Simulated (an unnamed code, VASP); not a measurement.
## CsMg3 in VASP and in the unnamed code

File INCAR:

```
  ALGO = Normal
  EDIFF = 1E-7
  ENCUT = 520
  GGA = PE
  ISIF = 2
  ISMEAR = -1
  LASPH = True
  LCHARG = False
  LREAL = False
  LWAVE = False
  NBANDS = 16
  NELM = 60
  PREC = Accurate
  SIGMA = 0.05
```

Contents of KPOINTS:

```
k-points
0
Gamma
  7 6 3
```

POSCAR

```
CsMg3
1.0
    3.8019860314      0.0000000000      0.0000000000
    0.0000000000      4.9652480404      0.0000000000
    0.0000000000      0.0000000000      8.5455102152
Cs Mg
1 3
Direct
    0.5000000000      0.0000000000      0.1375930000
    0.5000000000      0.5000000000      0.7490380000
    0.0000000000      0.5000000000      0.4491800000
    0.0000000000      0.0000000000      0.6641890000
```

Contents of input.yaml:

```yaml
crystal:
  lattice:
    - [3.8019860314, 0.0, 0.0]
    - [0.0, 4.9652480404, 0.0]
    - [0.0, 0.0, 8.5455102152]
  atoms:
    - { symbol: Cs, position: [0.5, 0.0, 0.137593] }
    - { symbol: Mg, position: [0.5, 0.5, 0.749038] }
    - { symbol: Mg, position: [0.0, 0.5, 0.44918] }
    - { symbol: Mg, position: [0.0, 0.0, 0.664189] }
hamiltonian:
  xc: pbe
  pseudopotentials: { kind: paw }
kpoints:
  mp_grid: { grid: [7, 6, 3] }
scf:
  occupations: { method: fermi_dirac, width: 0.05 }
output:
  forces: true
  stress: true
  eigenvalues: true
  write_density: true
  write_potential: true
  elf: true
  volumetric_format: npy
```

Change from the starting cell: volume scaled by 1.04.

Alike in both runs: task single point; functional PBE; k mesh 7 × 6 × 3; occupations fermi-dirac, width 0.05 eV; no spin polarisation.

```csv
,VASP,unnamed code
version,VASP 6.6.1,unnamed code
potentials or method,"VASP PAW PBE potentials, release 64 (Cs_sv, Mg)",unnamed-code PAW
plane-wave cutoff (eV),520,420
valence electrons in the cell,15,39
```

VASP gave:

| Quantity | Value |
| --- | --- |
| gap on the k mesh at the Fermi level (eV) | none |
| pressure (GPa) | -0.5 |
| largest component of the traceless stress (GPa) | 0.49 |
| rms of the force components (eV/Å) | 0.041 |

**Question.** Which values does the unnamed code return?

**Answer.** gap on the k mesh at the Fermi level (eV): none; pressure (GPa): -0.5; largest component of the traceless stress (GPa): 0.49; rms of the force components (eV/Å): 0.039.

Atom by atom the forces differ by 0.003 eV/Å (rms over components). A gap of «none» marks a metal or a gap that the smearing closes. The functional is the same, so the differences come from potentials, cutoffs and numerics. The two sets of potentials don't hold the same shells in valence.

Spin-orbit coupling is left out, which matters for the levels of Cs.

How long it took:

|  | VASP | unnamed code |
| --- | --- | --- |
| wall time | not given | 15 s |
| run on | 1 core | 2 threads |
| processor | Intel Xeon Platinum 8175M (Skylake/Cascade Lake) | Intel Xeon at 2.5 GHz (Skylake/Cascade Lake) |
| launch command | `mpirun -np 1 vasp_std > vasp.out` | `dft run input.yaml --threads 2 --pin off --max-ram 5120MiB --backend cpu --events-out ev --progress --plain --runs-dir out` |

Each run was timed once on a host shared with other jobs, which can slow it. A time includes anything else that the run computed. The unnamed code was a development build. These times show the scale of the cost.
